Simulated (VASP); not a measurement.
# YPO4 (I4_1/amd) in VASP: notebook

The runs below take YPO4 through single point, with r2SCAN.

All numbers are computed with VASP 6.6.1; they aren't measurements. Logs are shortened: lines on timing, memory, paths and dates and some standing lists are left out, and cuts for length are marked.

**1. The cell of the first run**

The structure is tetragonal, space group I4_1/amd (No. 141). Conventional cell: a = 6.904 Å, b = 6.904 Å, c = 6.025 Å, α = 90.00°, β = 90.00°, γ = 90.00°. Within 3.1 Å of Y (site symmetry -4m2) lie 8 O at 2.31 to 2.38 Å and 2 P at 3.01 Å. P (site symmetry -4m2) has 4 O at 1.54 Å within 2.1 Å. Within 2.1 Å of O (site symmetry m) lie 1 P at 1.54 Å.

**2. Single point, r2SCAN**

File POSCAR:

```
YPO4
1.0
    0.0000000000      0.0000000000     -6.0247947915
    0.0000000000      6.9044533851      0.0000000000
    6.9044533851      0.0000000000      0.0000000000
Y P O
4 4 16
Direct
    0.5000000000      0.5000000000      0.5000000000
    0.0000000000      0.0000000000      0.0000000000
    0.7500000000      0.5000000000      0.0000000000
    0.2500000000      0.0000000000      0.5000000000
    0.7500000000      0.0000000000      0.5000000000
    0.2500000000      0.5000000000      0.0000000000
    0.0000000000      0.5000000000      0.5000000000
    0.5000000000      0.0000000000      0.0000000000
    0.1592943298      0.3253526470      0.5000000000
    0.6592943298      0.8253526470      0.0000000000
    0.9092943298      1.0000000000      0.6746473530
    0.4092943298      0.5000000000      0.1746473530
    0.9092943298      0.0000000000      0.3253526470
    0.4092943298      0.5000000000      0.8253526470
    0.6592943298      0.1746473530      1.0000000000
    0.1592943298      0.6746473530      0.5000000000
    0.8407056702      0.5000000000      0.3253526470
    0.3407056702      0.0000000000      0.8253526470
    0.5907056702      0.1746473530      0.5000000000
    0.0907056702      0.6746473530      0.0000000000
    0.5907056702      0.8253526470      0.5000000000
    0.0907056702      0.3253526470      1.0000000000
    0.3407056702      1.0000000000      0.1746473530
    0.8407056702      0.5000000000      0.6746473530
```

File INCAR.step1:

```
SYSTEM = YPO4
PREC = Accurate
ENCUT = 520
ISMEAR = 0
SIGMA = 0.02
LREAL = Auto
LASPH = .True.
NELM = 100
NBANDS = 98
GGA = PE
ALGO = Normal
EDIFF = 1E-4
LWAVE = .True.
LCHARG = .False.
```

File INCAR.step2:

```
SYSTEM = YPO4
PREC = Accurate
ENCUT = 520
EDIFF = 1E-6
ISMEAR = 0
SIGMA = 0.02
LREAL = Auto
LASPH = .True.
NELM = 100
ALGO = Normal
ISIF = 2
LWAVE = .False.
LCHARG = .False.
METAGGA = R2SCAN
LMIXTAU = .True.
NBANDS = 98
ISTART = 1
```

File KPOINTS:

```
Automatic mesh
0
Gamma
  2 2 2
  0.5 0.5 0.5
```

Potentials or basis: VASP PAW PBE potentials, release 64 (Y_sv, P, O).

The run is started by

```sh
> cat potpaw_PBE.64/Y_sv/POTCAR potpaw_PBE.64/P/POTCAR potpaw_PBE.64/O/POTCAR > POTCAR
> cp INCAR.step1 INCAR
> mpirun -np 1 vasp_std > vasp.out
> cp INCAR.step2 INCAR
> mpirun -np 1 vasp_std > vasp.out
```

OUTCAR:

```text
SYSTEM = YPO4
   PREC = Accurate
   ENCUT = 520
   EDIFF = 1E-6
   ISMEAR = 0
   LREAL = Auto
   LASPH = .True.
   NELM = 100
   ISIF = 2
   METAGGA = R2SCAN
   ISTART = 1

 ion  position               nearest neighbor table
   1  0.500  0.500  0.500-  12 2.31  14 2.31  19 2.31  21 2.31  17 2.38   9 2.38  16 2.38  24 2.38
                             7 3.01   7 3.01   3 3.77   3 3.77   4 3.77   4 3.77
   2  0.000  0.000  0.000-  11 2.31  13 2.31  20 2.31  22 2.31  18 2.38  10 2.38  15 2.38  23 2.38
                             8 3.01   8 3.01   3 3.77   4 3.77   3 3.77   4 3.77
   3  0.750  0.500  0.000-  10 2.31  15 2.31  17 2.31  24 2.31  14 2.38  20 2.38  22 2.38  12 2.38
                             6 3.01   6 3.01   1 3.77   1 3.77   2 3.77   2 3.77
   4  0.250  0.000  0.500-   9 2.31  16 2.31  18 2.31  23 2.31  13 2.38  19 2.38  21 2.38  11 2.38
                             5 3.01   5 3.01   1 3.77   2 3.77   1 3.77   2 3.77
   5  0.750  0.000  0.500-  11 1.54  13 1.54  19 1.54  21 1.54   4 3.01   4 3.01
   6  0.250  0.500  0.000-  12 1.54  14 1.54  20 1.54  22 1.54   3 3.01   3 3.01
   7  0.000  0.500  0.500-   9 1.54  16 1.54  17 1.54  24 1.54   1 3.01   1 3.01
   8  0.500  0.000  0.000-  10 1.54  15 1.54  18 1.54  23 1.54   2 3.01   2 3.01
   9  0.159  0.325  0.500-   7 1.54   4 2.31   1 2.38
  10  0.659  0.825  0.000-   8 1.54   3 2.31   2 2.38
  11  0.909  0.000  0.675-   5 1.54   2 2.31   4 2.38
  12  0.409  0.500  0.175-   6 1.54   1 2.31   3 2.38
  13  0.909  0.000  0.325-   5 1.54   2 2.31   4 2.38
  14  0.409  0.500  0.825-   6 1.54   1 2.31   3 2.38
[... 8 lines left out ...]
  23  0.341  0.000  0.175-   8 1.54   4 2.31   2 2.38
  24  0.841  0.500  0.675-   7 1.54   3 2.31   1 2.38

  LATTYP: Found a simple tetragonal cell.
 ALAT       =     6.9044533851
 C/A-ratio  =     0.8725954765

  Lattice vectors:

 A1 = (   0.0000000000,   6.9044533851,   0.0000000000)
 A2 = (   6.9044533851,   0.0000000000,   0.0000000000)
 A3 = (   0.0000000000,   0.0000000000,  -6.0247947915)

Analysis of symmetry for initial positions (statically):
=====================================================================
 Subroutine PRICEL returns following result:

  LATTYP: Found a body centered tetragonal cell.
 ALAT       =     6.9044533851
 C/A-ratio  =     0.8725954765

  Lattice vectors:

 A1 = (   3.4522266925,   3.4522266925,   3.0123973957)
 A2 = (  -3.4522266926,  -3.4522266926,   3.0123973957)
 A3 = (   3.4522266926,  -3.4522266925,  -3.0123973957)

   2 primitive cells build up your supercell.

 Routine SETGRP: Setting up the symmetry group for a
 simple tetragonal supercell.

 Subroutine GETGRP returns: Found 16 space group operations
 (whereof  8 operations were pure point group operations)
 out of a pool of 16 trial point group operations.

The static configuration has the point symmetry D_2d.
 The point group associated with its full space group is D_4h.

Analysis of symmetry for dynamics (positions and initial velocities):
=====================================================================
 Subroutine PRICEL returns following result:

  LATTYP: Found a body centered tetragonal cell.
 ALAT       =     6.9044533851
 C/A-ratio  =     0.8725954765

  Lattice vectors:

 A1 = (   3.4522266925,   3.4522266925,   3.0123973957)
 A2 = (  -3.4522266926,  -3.4522266926,   3.0123973957)
 A3 = (   3.4522266926,  -3.4522266925,  -3.0123973957)

   2 primitive cells build up your supercell.

 Routine SETGRP: Setting up the symmetry group for a
 simple tetragonal supercell.

 Subroutine GETGRP returns: Found 16 space group operations
 (whereof  8 operations were pure point group operations)
 out of a pool of 16 trial point group operations.

The dynamic configuration has the point symmetry D_2d.
 The point group associated with its full space group is D_4h.

 Subroutine INISYM returns: Found 16 space group operations
 (whereof  8 operations are pure point group operations),
 and found     2 'primitive' translations

----------------------------------------------------------------------------------------

                                     Primitive cell

  volume of cell :     143.6054

  direct lattice vectors                    reciprocal lattice vectors
     3.452226693  3.452226693  3.012397396     0.144834058  0.000000000  0.165980757
    -3.452226693 -3.452226693  3.012397396     0.000000000 -0.144834058  0.165980757
     3.452226693 -3.452226693 -3.012397396     0.144834058 -0.144834058  0.000000000

  length of vectors
     5.736747889  5.736747889  5.736747889     0.220287349  0.220287349  0.204826289

  position of ions in fractional coordinates (direct lattice)
     1.000000000  0.000000000  0.000000000
     0.250000000  0.750000000  0.500000000
     0.750000000  0.250000000  0.500000000
     0.500000000  0.500000000  0.000000000
     0.340705670  0.515353023  0.174647353
     0.765353023  0.090705670  0.674647353
     0.416058317  0.090705670  0.325352647
     0.340705670  0.166058317  0.825352647
     0.484646977  0.659294330  0.825352647
     0.909294330  0.234646977  0.325352647
     0.909294330  0.583941683  0.674647353
     0.833941683  0.659294330  0.174647353

  ion indices of the primitive-cell ions
   primitive index   ion index
                 1           1
                 2           3
                 3           5
                 4           7
                 5           9
                 6          12
                 7          14
                 8          16
                 9          17
                10          19
                11          21
                12          24

----------------------------------------------------------------------------------------

 KPOINTS: Automatic mesh

Automatic generation of k-mesh.
 Grid dimensions read from file:
 generate k-points for:    2    2    2

 Generating k-lattice:

  Cartesian coordinates                     Fractional coordinates (reciprocal lattice)
     0.000000000  0.000000000 -0.082990378     0.500000000  0.000000000  0.000000000
     0.000000000  0.072417029  0.000000000     0.000000000  0.500000000  0.000000000
     0.072417029  0.000000000  0.000000000     0.000000000  0.000000000  0.500000000

  Length of vectors
     0.082990378  0.072417029  0.072417029

  Shift w.r.t. Gamma in fractional coordinates (k-lattice)
     0.500000000  0.500000000  0.500000000

 Subroutine IBZKPT returns following result:
 ===========================================

 Found      1 irreducible k-points:

 Following reciprocal coordinates:
            Coordinates               Weight
  0.250000  0.250000  0.250000      8.000000
   k-points           NKPTS =      1   k-points in BZ     NKDIM =      1   number of bands    NBANDS=     98
   number of dos      NEDOS =    301   number of ions     NIONS =     24
   total plane-waves  NPLWV = 139968
   dimension x,y,z NGX =    48 NGY =   54 NGZ =   54
   dimension x,y,z NGXF=    96 NGYF=  108 NGZF=  108
   ions per type =               4   4  16
   NGX,Y,Z   is equivalent  to a cutoff of  13.24, 13.00, 13.00 a.u.
   NGXF,Y,Z  is equivalent  to a cutoff of  26.49, 26.00, 26.00 a.u.
 SYSTEM =  YPO4
   PREC   = accura    normal or accurate (medium, high low for compatibility)
   ISTART =      1    job   : 0-new  1-cont  2-samecut
   ICHARG =      0    charge: 1-file 2-atom 10-const
   ISPIN  =      1    spin polarized calculation?
   LNONCOLLINEAR =      F non collinear calculations
   LSORBIT =      F    spin-orbit coupling
   LASPH  =      T    aspherical Exc in radial PAW
   ENCUT  =  520.0 eV  38.22 Ry    6.18 a.u.  11.20 12.84 12.84*2*pi/ulx,y,z
   NELM   =    100;   NELMIN=  2; NELMDL=  0     # of ELM steps
   EDIFF  = 0.1E-05   stopping-criterion for ELM
   LREAL  =      T    real-space projection
   EDIFFG = 0.1E-04   stopping-criterion for IOM
   NSW    =      0    number of steps for IOM
   IBRION =     -1    ionic relax: 0-MD 1-quasi-New 2-CG
   NFREE  =      0    steps in history (QN), initial steepest desc. (CG)
   ISIF   =      2    stress and relaxation
   ISYM   =      2    0-nonsym 1-usesym 2-fastsym
   POTIM  = 0.5000    time-step for ionic-motion
   TEBEG  =    0.0;   TEEND  =   0.0 temperature during run
   PSTRESS=    0.0 pullay stress
   NELECT =     160.0000    total number of electrons
   NUPDOWN=      -1.0000    fix difference up-down
   EMIN   =  10.00;   EMAX   =-10.00  energy-range for DOS
   EFERMI =   0.00;   METHOD = LEGACY
   ISMEAR =     0;   SIGMA  =   0.02  broadening in eV -4-tet -1-fermi 0-gaus
   EFERMI_NEDOS =   21; number of points for ismear=-14 and -15
   IALGO  =     38    algorithm
   IMIX   =      4    mixing-type and parameters
     AMIX     =   0.40;   BMIX     =  1.00
     AMIX_MAG =   1.60;   BMIX_MAG =  1.00
  volume/ion in A,a.u.               =      11.97        80.76
  Fermi-wavevector in a.u.,A,eV,Ry     =   1.347042  2.545541 24.688080  1.814523
  Thomas-Fermi vector in A             =   2.474825
   LORBIT       =      0    0 simple, 1 ext, 2 COOP (PROOUT), +10 PAW based schemes
   METAGGA = R2SCAN    functional components
   LHFCALC =     F    Hartree Fock is set to
   AEXX    =    0.0000 exact exchange contribution
   IVDW    =     0    specifies the selected vdW correction
   LEPSILON=     F    determine dielectric tensor
   LRPA    =     F    only Hartree local field effects (RPA)
 non-spin polarized calculation
 Gauss-broadening in eV      SIGMA  =   0.02
  energy-cutoff  :      520.00
  volume of cell :      287.21
 maximum number of plane-waves:      7729
 NGX is ok and might be reduce to    48
   NGX = 23   NGY = 25   NGZ = 25

 number of electron     160.0000071 magnetization

 Free energy of the ion-electron system (eV)
  ---------------------------------------------------
  ext. energy  EPLUGINS =         0.00000000
  ---------------------------------------------------
  free energy    TOTEN  =      -292.64408699 eV

  energy without entropy =     -292.64408699  energy(sigma->0) =     -292.64408699

 E-fermi :   1.9163     XC(G=0): -11.0519

 val. band max:        1.7105126145   @ k =   0.2500   0.2500   0.2500
 cond. band min:       8.6665013190   @ k =   0.2500   0.2500   0.2500
 fundamental gap:      6.9559887045
 Fermi energy:         1.9162634482

 k-point     1 :       0.2500    0.2500    0.2500
  band No.  band energies     occupation
      1     -39.1842      2.00000
      2     -39.1771      2.00000
      3     -39.1675      2.00000
      4     -39.1606      2.00000
      5     -20.0852      2.00000
      6     -20.0779      2.00000
[... 84 lines left out ...]
     91      10.0617      0.00000
     92      10.1446      0.00000
 [bands above 92 left out]

------------------------ aborting loop because EDIFF is reached ----------------------------------------

  FORCE on cell =-STRESS in cart. coord.  units (eV):
  Direction    XX          YY          ZZ          XY          YZ          ZX
  --------------------------------------------------------------------------------------
  -------------------------------------------------------------------------------------
  Total       -1.4561131     -1.4561131     -0.9710557      0.0000000      0.0000000      0.0000000
  in kB       -8.1227825     -8.1227825     -5.4169377      0.0000000      0.0000000      0.0000000
  external PRESSURE =      -7.2208343 kB  Pullay stress =       0.0000000 kB

 VOLUME and BASIS-vectors are now :
 -----------------------------------------------------------------------------
  energy-cutoff  :      520.00
  volume of cell :      287.21
      direct lattice vectors                 reciprocal lattice vectors
     0.000000000  0.000000000 -6.024794791     0.000000000  0.000000000 -0.165980757
     0.000000000  6.904453385  0.000000000     0.000000000  0.144834058  0.000000000
     6.904453385  0.000000000  0.000000000     0.144834058  0.000000000  0.000000000

 POSITION                                       TOTAL-FORCE (eV/Angst)
 -----------------------------------------------------------------------------------
      3.45223      3.45223     -3.01240        -0.000000      0.000000     -0.000000
      0.00000      0.00000      0.00000        -0.000000      0.000000     -0.000000
      0.00000      3.45223     -4.51860        -0.000000      0.000000     -0.000000
      3.45223      0.00000     -1.50620        -0.000000      0.000000     -0.000000
      3.45223      0.00000     -4.51860        -0.000000      0.000000     -0.000000
      0.00000      3.45223     -1.50620        -0.000000      0.000000     -0.000000
[... 16 lines left out ...]
      1.20584      0.00000     -2.05268        -0.095739      0.000000     -0.070885
      4.65807      3.45223     -5.06508        -0.095739      0.000000     -0.070885
 -----------------------------------------------------------------------------------
    total drift:                                0.000000      0.000000     -0.000000

  FREE ENERGIE OF THE ION-ELECTRON SYSTEM (eV)
  ---------------------------------------------------
  free  energy   TOTEN  =      -292.6440869870 eV

  energy  without entropy=     -292.6440869870  energy(sigma->0) =     -292.64408699
```

It took 2.7 min on 1 thread of Intel Xeon 6975P-C (Granite Rapids), shared host; peak memory 0.41 GiB.

Results:

| Quantity | Value |
| --- | --- |
| Free energy | -292.6441 eV |
| Pressure | -0.7 GPa |
| Largest force | 0.119 eV/Å |

Forces in eV/Å, atoms in the order of the input:
```
Y    0.000  0.000  0.000
Y    0.000  0.000  0.000
Y    0.000  0.000  0.000
Y    0.000  0.000  0.000
P    0.000  0.000  0.000
P    0.000  0.000  0.000
P    0.000  0.000  0.000
P    0.000  0.000  0.000
O    0.000  0.096  0.071
O    0.000  0.096  0.071
O   -0.096  0.000  0.071
O   -0.096  0.000  0.071
O    0.096  0.000  0.071
O    0.096  0.000  0.071
O    0.000 -0.096  0.071
O    0.000 -0.096  0.071
O    0.096  0.000 -0.071
O    0.096  0.000 -0.071
O    0.000 -0.096 -0.071
O    0.000 -0.096 -0.071
O    0.000  0.096 -0.071
O    0.000  0.096 -0.071
O   -0.096  0.000 -0.071
O   -0.096  0.000 -0.071
```

Levels at points of the mesh, in eV from the Fermi level:
```
           k point  band 76  band 77  band 78  band 79  band 80  band 81  band 82  band 83  band 84  band 85
(0.25, 0.25, 0.25)    -0.51    -0.44    -0.43    -0.43    -0.21     6.75     7.02     7.03     7.15     7.53
```

Caveat: the PAW data sets were made with another functional, which shifts forces and pressure a little.

**3. Single point, r2SCAN**

File POSCAR:

```
YPO4
1.0
   -3.4522266925      3.4522266925      3.0123973958
    3.4522266925     -3.4522266925      3.0123973958
    3.4522266925      3.4522266925     -3.0123973958
Y P O
2 2 8
Direct
    0.0000000000      0.0000000000      0.0000000000
    0.7500000000      0.2500000000      0.5000000000
    0.2500000000      0.7500000000      0.5000000000
    0.5000000000      0.5000000000      0.0000000000
    0.1660583172      0.3407056702      0.8253526470
    0.0907056702      0.7653530232      0.6746473530
    0.0907056702      0.4160583172      0.3253526470
    0.5153530232      0.3407056702      0.1746473530
    0.6592943298      0.4846469768      0.8253526470
    0.5839416828      0.9092943298      0.6746473530
    0.2346469768      0.9092943298      0.3253526470
    0.6592943298      0.8339416828      0.1746473530
```

File INCAR.step1:

```
PREC = Accurate
ENCUT = 520
ISMEAR = 0
SIGMA = 0.02
LREAL = False
LASPH = True
NELM = 100
NBANDS = 52
GGA = PE
ALGO = Normal
EDIFF = 1E-4
LWAVE = True
LCHARG = False
```

File INCAR.step2:

```
PREC = Accurate
ENCUT = 520
EDIFF = 1E-6
ISMEAR = 0
SIGMA = 0.02
LREAL = False
LASPH = True
NELM = 100
ALGO = Normal
ISIF = 2
LWAVE = False
LCHARG = False
METAGGA = R2SCAN
LMIXTAU = True
NBANDS = 52
ISTART = 1
```

File KPOINTS:

```
regular mesh
0
Gamma
  6 6 6
```

Potentials or basis: VASP PAW PBE potentials, release 64 (Y_sv, P, O).

The run is started by

```sh
> cat potpaw_PBE.64/Y_sv/POTCAR potpaw_PBE.64/P/POTCAR potpaw_PBE.64/O/POTCAR > POTCAR
> cp INCAR.step1 INCAR
> mpirun -np 1 vasp_std > vasp.out
> cp INCAR.step2 INCAR
> mpirun -np 1 vasp_std > vasp.out
```

It took 9.5 min on 1 thread of Intel Xeon 6975P-C (Granite Rapids), shared host; peak memory 0.48 GiB.

The run converged. Its results:

```yaml
Free_energy: -146.3096 eV
Pressure: -0.7 GPa
Largest_force: 0.123 eV/Å
Band_gap_on_the_k_mesh: 6.61 eV (least direct gap 6.81 eV)
```

Forces on the atoms (eV/Å):
```
Y    0.000  0.000  0.000
Y    0.000  0.000  0.000
P    0.000  0.000  0.000
P    0.000  0.000  0.000
O    0.000  0.093  0.079
O   -0.093  0.000  0.079
O    0.093  0.000  0.079
O    0.000 -0.093  0.079
O    0.093  0.000 -0.079
O    0.000 -0.093 -0.079
O    0.000  0.093 -0.079
O   -0.093  0.000 -0.079
```

Stress tensor (GPa, compression positive):
```
-0.81  0.00  0.00
 0.00 -0.81  0.00
 0.00  0.00 -0.48
```

Levels at points of the mesh, in eV from the valence-band top:
```tsv
k point	band 38	band 39	band 40	band 41	band 42	band 43
(0.00, 0.00, 0.00)	-0.50	-0.50	0.00	6.84	6.87	7.66
(0.50, 0.00, 0.00)	-0.78	-0.20	-0.15	6.99	7.17	7.71
(0.50, 0.50, 0.00)	-0.75	-0.46	-0.46	6.71	6.71	7.80
(0.50, 0.50, 0.50)	-1.01	-0.69	-0.69	7.41	7.41	7.98
```

Caveat: the PAW data sets were made with another functional, which shifts forces and pressure a little. A k mesh can miss the band edges.
